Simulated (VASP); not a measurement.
# TiAg (P4/nmm) in VASP: a series of runs

The runs below take TiAg through single point, relaxation of cell and atoms, with r2SCAN.

Everything below comes from runs of VASP 6.6.1. Logs are shortened: lines on timing, memory, paths and dates and some standing lists are left out, and cuts for length are marked.

## 1. The cell of the first run

Symmetry: P4/nmm, No. 129, tetragonal system. The conventional cell has a = 2.891 Å, b = 2.891 Å, c = 8.197 Å, α = 90.00°, β = 90.00°, γ = 90.00°. Within 3.7 Å of Ti (site symmetry 4mm) lie 8 Ti at 2.78 to 2.89 Å and 4 Ag at 2.94 Å. Ag (site symmetry 4mm) has 8 Ag at 2.89 to 2.92 Å and 4 Ti at 2.94 Å within 3.8 Å.

## 2. Single point, r2SCAN

POSCAR reads:

```
TiAg
1.0
    2.8909751406      0.0000000000      0.0000000000
    0.0000000000      2.8909751406      0.0000000000
    0.0000000000      0.0000000000      8.1968618372
Ti Ag
2 2
Direct
    0.0000000000      0.5000000000      0.8850552241
    0.5000000000      0.0000000000      0.1149447759
    0.0000000000      0.5000000000      0.3727114788
    0.5000000000      0.0000000000      0.6272885212
```

INCAR.step1 reads:

```
PREC     = Accurate       # precision mode
ENCUT    = 520            # plane-wave cutoff, eV
ISMEAR   = 0              # smearing method
SIGMA    = 0.05           # smearing width, eV
LREAL    = False          # projectors in reciprocal space
LASPH    = True           # aspherical terms in the spheres
NELM     = 60             # most SCF steps
NBANDS   = 31             # bands
GGA      = PE             # functional
ALGO     = Normal         # electronic algorithm
EDIFF    = 1E-4           # SCF threshold, eV
LWAVE    = True           # write WAVECAR
LCHARG   = False          # write CHGCAR
```

INCAR.step2 reads:

```
PREC     = Accurate       # precision mode
ENCUT    = 520            # plane-wave cutoff, eV
EDIFF    = 1E-6           # SCF threshold, eV
ISMEAR   = 0              # smearing method
SIGMA    = 0.05           # smearing width, eV
LREAL    = False          # projectors in reciprocal space
LASPH    = True           # aspherical terms in the spheres
NELM     = 60             # most SCF steps
ALGO     = Normal         # electronic algorithm
ISIF     = 2              # what is computed and relaxed
LWAVE    = False          # write WAVECAR
LCHARG   = False          # write CHGCAR
METAGGA  = R2SCAN         # meta-GGA
LMIXTAU  = True         
NBANDS   = 31             # bands
ISTART   = 1
```

KPOINTS reads:

```
regular mesh
0
Gamma
  7 7 3
```

Potentials or basis: VASP PAW PBE potentials, release 64 (Ti_sv, Ag).

Started as:

```sh
$ cat potpaw_PBE.64/Ti_sv/POTCAR potpaw_PBE.64/Ag/POTCAR > POTCAR
$ cp INCAR.step1 INCAR
$ mpirun -np 1 vasp_std > vasp.out
$ cp INCAR.step2 INCAR
$ mpirun -np 1 vasp_std > vasp.out
```

OUTCAR:

```text
PREC = Accurate
   ENCUT = 520
   EDIFF = 1E-6
   ISMEAR = 0
   LREAL = False
   LASPH = True
   NELM = 60
   ISIF = 2
   METAGGA = R2SCAN
   ISTART = 1

 ion  position               nearest neighbor table
   1  0.000  0.500  0.885-   2 2.78   2 2.78   2 2.78   2 2.78   4 2.94   4 2.94   4 2.94   4 2.94

   2  0.500  0.000  0.115-   1 2.78   1 2.78   1 2.78   1 2.78   3 2.94   3 2.94   3 2.94   3 2.94

   3  0.000  0.500  0.373-   4 2.92   4 2.92   4 2.92   4 2.92   2 2.94   2 2.94   2 2.94   2 2.94

   4  0.500  0.000  0.627-   3 2.92   3 2.92   3 2.92   3 2.92   1 2.94   1 2.94   1 2.94   1 2.94

  LATTYP: Found a simple tetragonal cell.
 ALAT       =     2.8909751406
 C/A-ratio  =     2.8353276796

  Lattice vectors:

 A1 = (   2.8909751406,   0.0000000000,   0.0000000000)
 A2 = (   0.0000000000,   2.8909751406,   0.0000000000)
 A3 = (   0.0000000000,   0.0000000000,   8.1968618372)

Analysis of symmetry for initial positions (statically):
=====================================================================
 Subroutine PRICEL returns:
 Original cell was already a primitive cell.

 Routine SETGRP: Setting up the symmetry group for a
 simple tetragonal supercell.

 Subroutine GETGRP returns: Found 16 space group operations
 (whereof  8 operations were pure point group operations)
 out of a pool of 16 trial point group operations.

The static configuration has the point symmetry D_2d.
 The point group associated with its full space group is D_4h.

Analysis of symmetry for dynamics (positions and initial velocities):
=====================================================================
 Subroutine PRICEL returns:
 Original cell was already a primitive cell.

 Routine SETGRP: Setting up the symmetry group for a
 simple tetragonal supercell.

 Subroutine GETGRP returns: Found 16 space group operations
 (whereof  8 operations were pure point group operations)
 out of a pool of 16 trial point group operations.

The dynamic configuration has the point symmetry D_2d.
 The point group associated with its full space group is D_4h.

 Subroutine INISYM returns: Found 16 space group operations
 (whereof  8 operations are pure point group operations),
 and found     1 'primitive' translations

----------------------------------------------------------------------------------------

                                     Primitive cell

  volume of cell :      68.5072

  direct lattice vectors                    reciprocal lattice vectors
     2.890975141  0.000000000  0.000000000     0.345904047  0.000000000  0.000000000
     0.000000000  2.890975141  0.000000000     0.000000000  0.345904047  0.000000000
     0.000000000  0.000000000  8.196861837     0.000000000  0.000000000  0.121997908

  length of vectors
     2.890975141  2.890975141  8.196861837     0.345904047  0.345904047  0.121997908

  position of ions in fractional coordinates (direct lattice)
     0.000000000  0.500000000  0.885055224
     0.500000000  0.000000000  0.114944776
     0.000000000  0.500000000  0.372711479
     0.500000000  0.000000000  0.627288521

  ion indices of the primitive-cell ions
   primitive index   ion index
                 1           1
                 2           2
                 3           3
                 4           4

----------------------------------------------------------------------------------------

 KPOINTS: regular mesh

Automatic generation of k-mesh.
 Grid dimensions read from file:
 generate k-points for:    7    7    3

 Generating k-lattice:

  Cartesian coordinates                     Fractional coordinates (reciprocal lattice)
     0.049414864  0.000000000  0.000000000     0.142857143  0.000000000  0.000000000
     0.000000000  0.049414864  0.000000000     0.000000000  0.142857143  0.000000000
     0.000000000  0.000000000  0.040665969     0.000000000  0.000000000  0.333333333

  Length of vectors
     0.049414864  0.049414864  0.040665969

  Shift w.r.t. Gamma in fractional coordinates (k-lattice)
     0.000000000  0.000000000  0.000000000

 Subroutine IBZKPT returns following result:
 ===========================================

 Found     20 irreducible k-points:

 Following reciprocal coordinates:
            Coordinates               Weight
  0.000000  0.000000  0.000000      1.000000
  0.142857  0.000000  0.000000      4.000000
  0.285714  0.000000  0.000000      4.000000
  0.428571  0.000000  0.000000      4.000000
  0.142857  0.142857  0.000000      4.000000
  0.285714  0.142857  0.000000      8.000000
[... 12 lines left out ...]
  0.428571  0.285714  0.333333     16.000000
  0.428571  0.428571  0.333333      8.000000
   k-points           NKPTS =     20   k-points in BZ     NKDIM =     20   number of bands    NBANDS=     31
   number of dos      NEDOS =    301   number of ions     NIONS =      4
   total plane-waves  NPLWV =  36864
   dimension x,y,z NGX =    24 NGY =   24 NGZ =   64
   dimension x,y,z NGXF=    48 NGYF=   48 NGZF=  128
[... 49 lines left out ...]
 NGX is ok and might be reduce to    24
   NGX = 11   NGY = 11   NGZ = 31

 number of electron      46.0000004 magnetization

 Free energy of the ion-electron system (eV)
  ---------------------------------------------------
  ext. energy  EPLUGINS =         0.00000000
  ---------------------------------------------------
  free energy    TOTEN  =       -68.87956396 eV

  energy without entropy =      -68.87709262  energy(sigma->0) =      -68.87832829

 E-fermi :   8.6178     XC(G=0): -12.7447

 val. band max:        8.6059302841   @ k =   0.4286   0.4286   0.3333
 cond. band min:       8.6902386964   @ k =   0.2857   0.0000   0.0000
 fundamental gap:      0.0843084123
 Fermi energy:         8.6178017114

 k-point     1 :       0.0000    0.0000    0.0000
  band No.  band energies     occupation
      1     -50.7366      2.00000
      2     -50.5974      2.00000
      3     -26.0909      2.00000
      4     -25.7690      2.00000
      5     -25.7690      2.00000
      6     -25.6662      2.00000
[... 23 lines left out ...]
     30      11.6710      0.00000
     31      11.6710      0.00000

 k-point     2 :       0.1429    0.0000    0.0000
  band No.  band energies     occupation
      1     -50.7213      2.00000
      2     -50.5957      2.00000
      3     -26.0821      2.00000
      4     -25.8755      2.00000
      5     -25.7529      2.00000
      6     -25.6365      2.00000
[... 23 lines left out ...]
     30      11.7948      0.00000
     31      11.8623      0.00000

 k-point     3 :       0.2857    0.0000    0.0000
  band No.  band energies     occupation
      1     -50.6829      2.00000
      2     -50.5957      2.00000
      3     -26.0963      2.00000
      4     -26.0511      2.00000
      5     -25.7369      2.00000
      6     -25.7110      2.00000
[... 23 lines left out ...]
     30      11.5064      0.00000
     31      11.9286      0.00000

 k-point     4 :       0.4286    0.0000    0.0000
  band No.  band energies     occupation
      1     -50.6395      2.00000
      2     -50.6083      2.00000
      3     -26.1706      2.00000
      4     -26.1673      2.00000
      5     -25.7346      2.00000
      6     -25.6792      2.00000
[... 23 lines left out ...]
     30      11.7955      0.00000
     31      11.9137      0.00000

 k-point     5 :       0.1429    0.1429    0.0000
  band No.  band energies     occupation
      1     -50.7067      2.00000
      2     -50.5933      2.00000
      3     -26.0721      2.00000
      4     -25.8656      2.00000
      5     -25.8456      2.00000
      6     -25.6545      2.00000
[... 23 lines left out ...]
     30      11.6353      0.00000
     31      11.6500      0.00000
[... 406 lines left out ...]
     30      12.1775      0.00000
     31      12.2733      0.00000

 k-point    18 :       0.2857    0.2857    0.3333
  band No.  band energies     occupation
      1     -50.6394      2.00000
      2     -50.5847      2.00000
      3     -26.0783      2.00000
      4     -26.0153      2.00000
      5     -25.9330      2.00000
      6     -25.7783      2.00000
[... 23 lines left out ...]
     30      11.5934      0.00000
     31      13.3042      0.00000

 k-point    19 :       0.4286    0.2857    0.3333
  band No.  band energies     occupation
      1     -50.6067      2.00000
      2     -50.5871      2.00000
      3     -26.1288      2.00000
      4     -26.1201      2.00000
      5     -25.8757      2.00000
      6     -25.8085      2.00000
[... 23 lines left out ...]
     30      12.3473      0.00000
     31      12.8607      0.00000

 k-point    20 :       0.4286    0.4286    0.3333
  band No.  band energies     occupation
      1     -50.5854      2.00000
      2     -50.5783      2.00000
      3     -26.1537      2.00000
      4     -26.1490      2.00000
      5     -25.8845      2.00000
      6     -25.8321      2.00000
[... 23 lines left out ...]
     30      13.0194      0.00000
     31      13.0548      0.00000

------------------------ aborting loop because EDIFF is reached ----------------------------------------

  FORCE on cell =-STRESS in cart. coord.  units (eV):
  Direction    XX          YY          ZZ          XY          YZ          ZX
  --------------------------------------------------------------------------------------
  -------------------------------------------------------------------------------------
  Total        0.1089847      0.1089847      0.0975068      0.0000000      0.0000000      0.0000000
  in kB        2.5488226      2.5488226      2.2803892      0.0000000      0.0000000      0.0000000
  external PRESSURE =       2.4593448 kB  Pullay stress =       0.0000000 kB

 VOLUME and BASIS-vectors are now :
 -----------------------------------------------------------------------------
  energy-cutoff  :      520.00
  volume of cell :       68.51
      direct lattice vectors                 reciprocal lattice vectors
     2.890975141  0.000000000  0.000000000     0.345904047  0.000000000  0.000000000
     0.000000000  2.890975141  0.000000000     0.000000000  0.345904047  0.000000000
     0.000000000  0.000000000  8.196861837     0.000000000  0.000000000  0.121997908

 POSITION                                       TOTAL-FORCE (eV/Angst)
 -----------------------------------------------------------------------------------
      0.00000      1.44549      7.25468         0.000000      0.000000     -0.032855
      1.44549      0.00000      0.94219        -0.000000      0.000000      0.032855
      0.00000      1.44549      3.05506         0.000000      0.000000     -0.005713
      1.44549      0.00000      5.14180         0.000000      0.000000      0.005713
 -----------------------------------------------------------------------------------
    total drift:                                0.000000      0.000000      0.000000

  FREE ENERGIE OF THE ION-ELECTRON SYSTEM (eV)
  ---------------------------------------------------
  free  energy   TOTEN  =       -68.8795639587 eV

  energy  without entropy=      -68.8770926154  energy(sigma->0) =      -68.87832829
```

It took 3.1 min on 1 thread of Intel Xeon 8259CL, shared host; peak memory 0.21 GiB.

Results:

```
Free energy            : -68.8796 eV
Pressure               : 0.2 GPa
Largest force          : 0.033 eV/Å
Band gap on the k mesh : zero (bands 23 and 24 overlap by 1.13 eV)
```

Forces on the atoms (eV/Å):
```
Ti   0.000  0.000 -0.033
Ti   0.000  0.000  0.033
Ag   0.000  0.000 -0.006
Ag   0.000  0.000  0.006
```

Levels at points of the mesh, in eV from the Fermi level:
| k point | band 21 | band 22 | band 23 | band 24 | band 25 | band 26 |
| --- | --- | --- | --- | --- | --- | --- |
| (0.00, 0.00, 0.00) | -3.87 | -1.60 | -1.18 | 0.23 | 1.27 | 1.27 |

Caveat: the PAW data sets were made with another functional, which shifts forces and pressure a little.

## 3. Relaxation of cell and atoms, r2SCAN

POSCAR reads:

```
TiAg
1.0
    2.9038120000      0.0000000000      0.0000000000
    0.0000000000      2.9038120000      0.0000000000
    0.0000000000      0.0000000000      8.1327030000
Ti Ag
2 2
Direct
    0.0000000000      0.5000000000      0.8834880000
    0.5000000000      0.0000000000      0.1165120000
    0.0000000000      0.5000000000      0.3732510000
    0.5000000000      0.0000000000      0.6267490000
```

INCAR.step1 reads:

```
PREC = Accurate
ENCUT = 600
ISMEAR = 0
SIGMA = 0.05
LREAL = False
LASPH = True
NELM = 80
GGA = PE
ALGO = Normal
EDIFF = 1E-4
LWAVE = True
LCHARG = False
```

INCAR.step2 reads:

```
PREC = Accurate
ENCUT = 600
EDIFF = 1E-6
ISMEAR = 0
SIGMA = 0.05
LREAL = False
LASPH = True
NELM = 80
ALGO = Normal
ISIF = 3
LWAVE = False
LCHARG = False
METAGGA = R2SCAN
LMIXTAU = True
IBRION = 2
NSW = 80
EDIFFG = -0.01
ISTART = 1
```

KPOINTS is that of step 2.

Potentials or basis: VASP PAW PBE potentials, release 64 (Ti_sv, Ag).

Started as:

```sh
$ cat potpaw_PBE.64/Ti_sv/POTCAR potpaw_PBE.64/Ag/POTCAR > POTCAR
$ cp INCAR.step1 INCAR
$ mpirun -np 1 vasp_std > vasp.out
$ cp INCAR.step2 INCAR
$ mpirun -np 1 vasp_std > vasp.out
```

Wall time 14 min (1 thread of Intel Xeon 8259CL, shared host); peak memory 0.24 GiB.

Results (log left out):

```
Free energy                           : -68.8784 eV
Relaxed volume                        : 17.17 Å³/atom
Relaxed cell                          : a = 2.893 Å, b = 2.893 Å, c = 8.202 Å, α = 90.00°, β = 90.00°, γ = 90.00°
Space group after relaxing (to 0.1 Å) : P4/nmm (No. 129)
Energy gained by relaxing             : 0.4 meV/atom
Ionic steps                           : 6
Pressure after relaxing               : 0.0 GPa
Largest force after relaxing          : 0.009 eV/Å
Band gap on the k mesh                : zero (bands 23 and 24 overlap by 1.12 eV)
```

Forces in eV/Å, atoms in the order of the input:
```
Ti   0.000  0.000  0.009
Ti   0.000  0.000 -0.009
Ag   0.000  0.000  0.002
Ag   0.000  0.000 -0.002
```

The path:
```
step  energy change (eV)  largest force (eV/Å)  pressure (GPa)  volume (Å³)
   1              0.0000                0.1040            0.00        68.58
   2             -0.0010                0.0347            0.06        68.58
   3             -0.0013                0.0251            0.11        68.58
   4             -0.0016                0.0129           -0.13        68.73
   5             -0.0017                0.0090           -0.22        68.78
   6             -0.0018                0.0091           -0.02        68.66
```

Final structure:
```
Ti Ag
1.0
     2.89327    0.00000    0.00000
     0.00000    2.89327    0.00000
     0.00000    0.00000    8.20243
Ti Ag
2 2
Direct
  0.00000 0.50000 0.88481
  0.50000 0.00000 0.11519
  0.00000 0.50000 0.37264
  0.50000 0.00000 0.62736
```

Levels at points of the mesh, in eV from the Fermi level:
```csv
k point,band 20,band 21,band 22,band 23,band 24,band 25,band 26,band 27
"(0.00, 0.00, 0.00)",-3.88,-3.86,-1.59,-1.17,0.22,1.27,1.27,1.55
```

Caveat: the PAW data sets were made with another functional, which shifts forces and pressure a little.

## 4. Relaxation of cell and atoms, r2SCAN, target pressure 2 GPa, at which the enthalpy is minimised

POSCAR is that of step 3.

INCAR.step1 reads:

```
SYSTEM = TiAg
PREC     = Accurate       ! precision mode
ENCUT    = 600            ! plane-wave cutoff, eV
ISMEAR   = 0              ! smearing method
SIGMA    = 0.05           ! smearing width, eV
LREAL    = .FALSE.        ! projectors in reciprocal space
LASPH    = .TRUE.         ! aspherical terms in the spheres
NELM     = 60             ! most SCF steps
GGA      = PE             ! functional
ALGO     = Normal         ! electronic algorithm
EDIFF    = 1E-4           ! SCF threshold, eV
LWAVE    = .TRUE.         ! write WAVECAR
LCHARG   = .FALSE.        ! write CHGCAR
```

INCAR.step2 reads:

```
SYSTEM = TiAg
PREC     = Accurate       ! precision mode
ENCUT    = 600            ! plane-wave cutoff, eV
EDIFF    = 1E-6           ! SCF threshold, eV
ISMEAR   = 0              ! smearing method
SIGMA    = 0.05           ! smearing width, eV
LREAL    = .FALSE.        ! projectors in reciprocal space
LASPH    = .TRUE.         ! aspherical terms in the spheres
NELM     = 60             ! most SCF steps
ALGO     = Normal         ! electronic algorithm
ISIF     = 3              ! what is computed and relaxed
LWAVE    = .FALSE.        ! write WAVECAR
LCHARG   = .FALSE.        ! write CHGCAR
METAGGA  = R2SCAN         ! meta-GGA
LMIXTAU  = .TRUE.       
IBRION   = 2              ! ionic algorithm
NSW      = 80             ! ionic steps
EDIFFG   = -0.01          ! ionic threshold
PSTRESS  = 20.0         
ISTART   = 1
```

KPOINTS reads:

```
Automatic mesh
0
G
  7 7 3
  0 0 0
```

Started as:

```sh
$ cat potpaw_PBE.64/Ti_sv/POTCAR potpaw_PBE.64/Ag/POTCAR > POTCAR
$ cp INCAR.step1 INCAR
$ mpirun -np 1 vasp_std > vasp.out
$ cp INCAR.step2 INCAR
$ mpirun -np 1 vasp_std > vasp.out
```

It took 16 min on 1 thread of Intel Xeon 8259CL, shared host; peak memory 0.24 GiB.

Results (log left out):

```yaml
Free_energy: -68.8711 eV
Relaxed_volume: 16.87 Å³/atom
Relaxed_cell: a = 2.878 Å, b = 2.878 Å, c = 8.146 Å, α = 90.00°, β = 90.00°, γ = 90.00°
Space_group_after_relaxing_to_0.1_Å: P4/nmm (No. 129)
Energy_change_on_relaxing_the_run_minimises_the_enthalpy: +1.4 meV/atom
Ionic_steps: 6
Pressure_after_relaxing: 2.0 GPa
Largest_force_after_relaxing: 0.005 eV/Å
Band_gap_on_the_k_mesh: zero (bands 23 and 24 overlap by 1.14 eV)
```

Forces in eV/Å, atoms in the order of the input:
```
Ti   0.000  0.000  0.000
Ti   0.000  0.000  0.000
Ag   0.000  0.000 -0.005
Ag   0.000  0.000  0.005
```

Step by step:
```tsv
step	energy change (eV)	largest force (eV/Å)	pressure (GPa)	volume (Å³)
1	0.0000	0.1040	0.00	68.58
2	0.0248	0.0505	3.96	66.48
3	0.0064	0.0234	2.01	67.46
4	0.0067	0.0224	2.06	67.44
5	0.0063	0.0161	2.07	67.45
6	0.0055	0.0047	2.04	67.48
```

Final structure:
```yaml
crystal:
  lattice:
    - [2.87818, 0.00000, 0.00000]
    - [0.00000, 2.87818, 0.00000]
    - [0.00000, 0.00000, 8.14560]
  atoms:
    - { symbol: Ti, position: [0.00000, 0.50000, 0.88434] }
    - { symbol: Ti, position: [0.50000, 0.00000, 0.11566] }
    - { symbol: Ag, position: [0.00000, 0.50000, 0.37298] }
    - { symbol: Ag, position: [0.50000, 0.00000, 0.62702] }
```

Levels at points of the mesh, in eV from the Fermi level:
```tsv
k point	band 19	band 20	band 21	band 22	band 23	band 24	band 25	band 26	band 27
(0.00, 0.00, 0.00)	-4.13	-3.90	-3.87	-1.61	-1.17	0.22	1.31	1.31	1.60
```

Caveat: the cell is relaxed towards a set pressure, so the run minimises the enthalpy, not the energy; the PAW data sets were made with another functional, which shifts forces and pressure a little.

## 5. Summary

```csv
task,cell,cutoff (eV),gap on the mesh (eV),pressure (GPa),largest force (eV/Å)
single point,"a = 2.891, b = 2.891, c = 8.197 Å, 4 atoms, atomic positions A",520,none,0.2,0.03
relaxation of cell and atoms,"relaxed from a = 2.904, b = 2.904, c = 8.133 Å, 4 atoms, atomic positions B",600,none,0.0,0.01
relaxation of cell and atoms,"relaxed to 2 GPa from a = 2.904, b = 2.904, c = 8.133 Å, 4 atoms, atomic positions B",600,none,2.0,-
```

Alike in all rows: level r2SCAN; potentials or basis VASP PAW PBE potentials, release 64 (Ti_sv, Ag); no spin polarisation; k mesh 7 × 7 × 3; smearing gaussian 0.05 eV.

Caveats: the PAW data sets were made with another functional, which shifts forces and pressure a little; the cell is relaxed towards a set pressure, so the run minimises the enthalpy, not the energy (at least some runs).

Absolute energies hang on the potentials; compare differences alone.
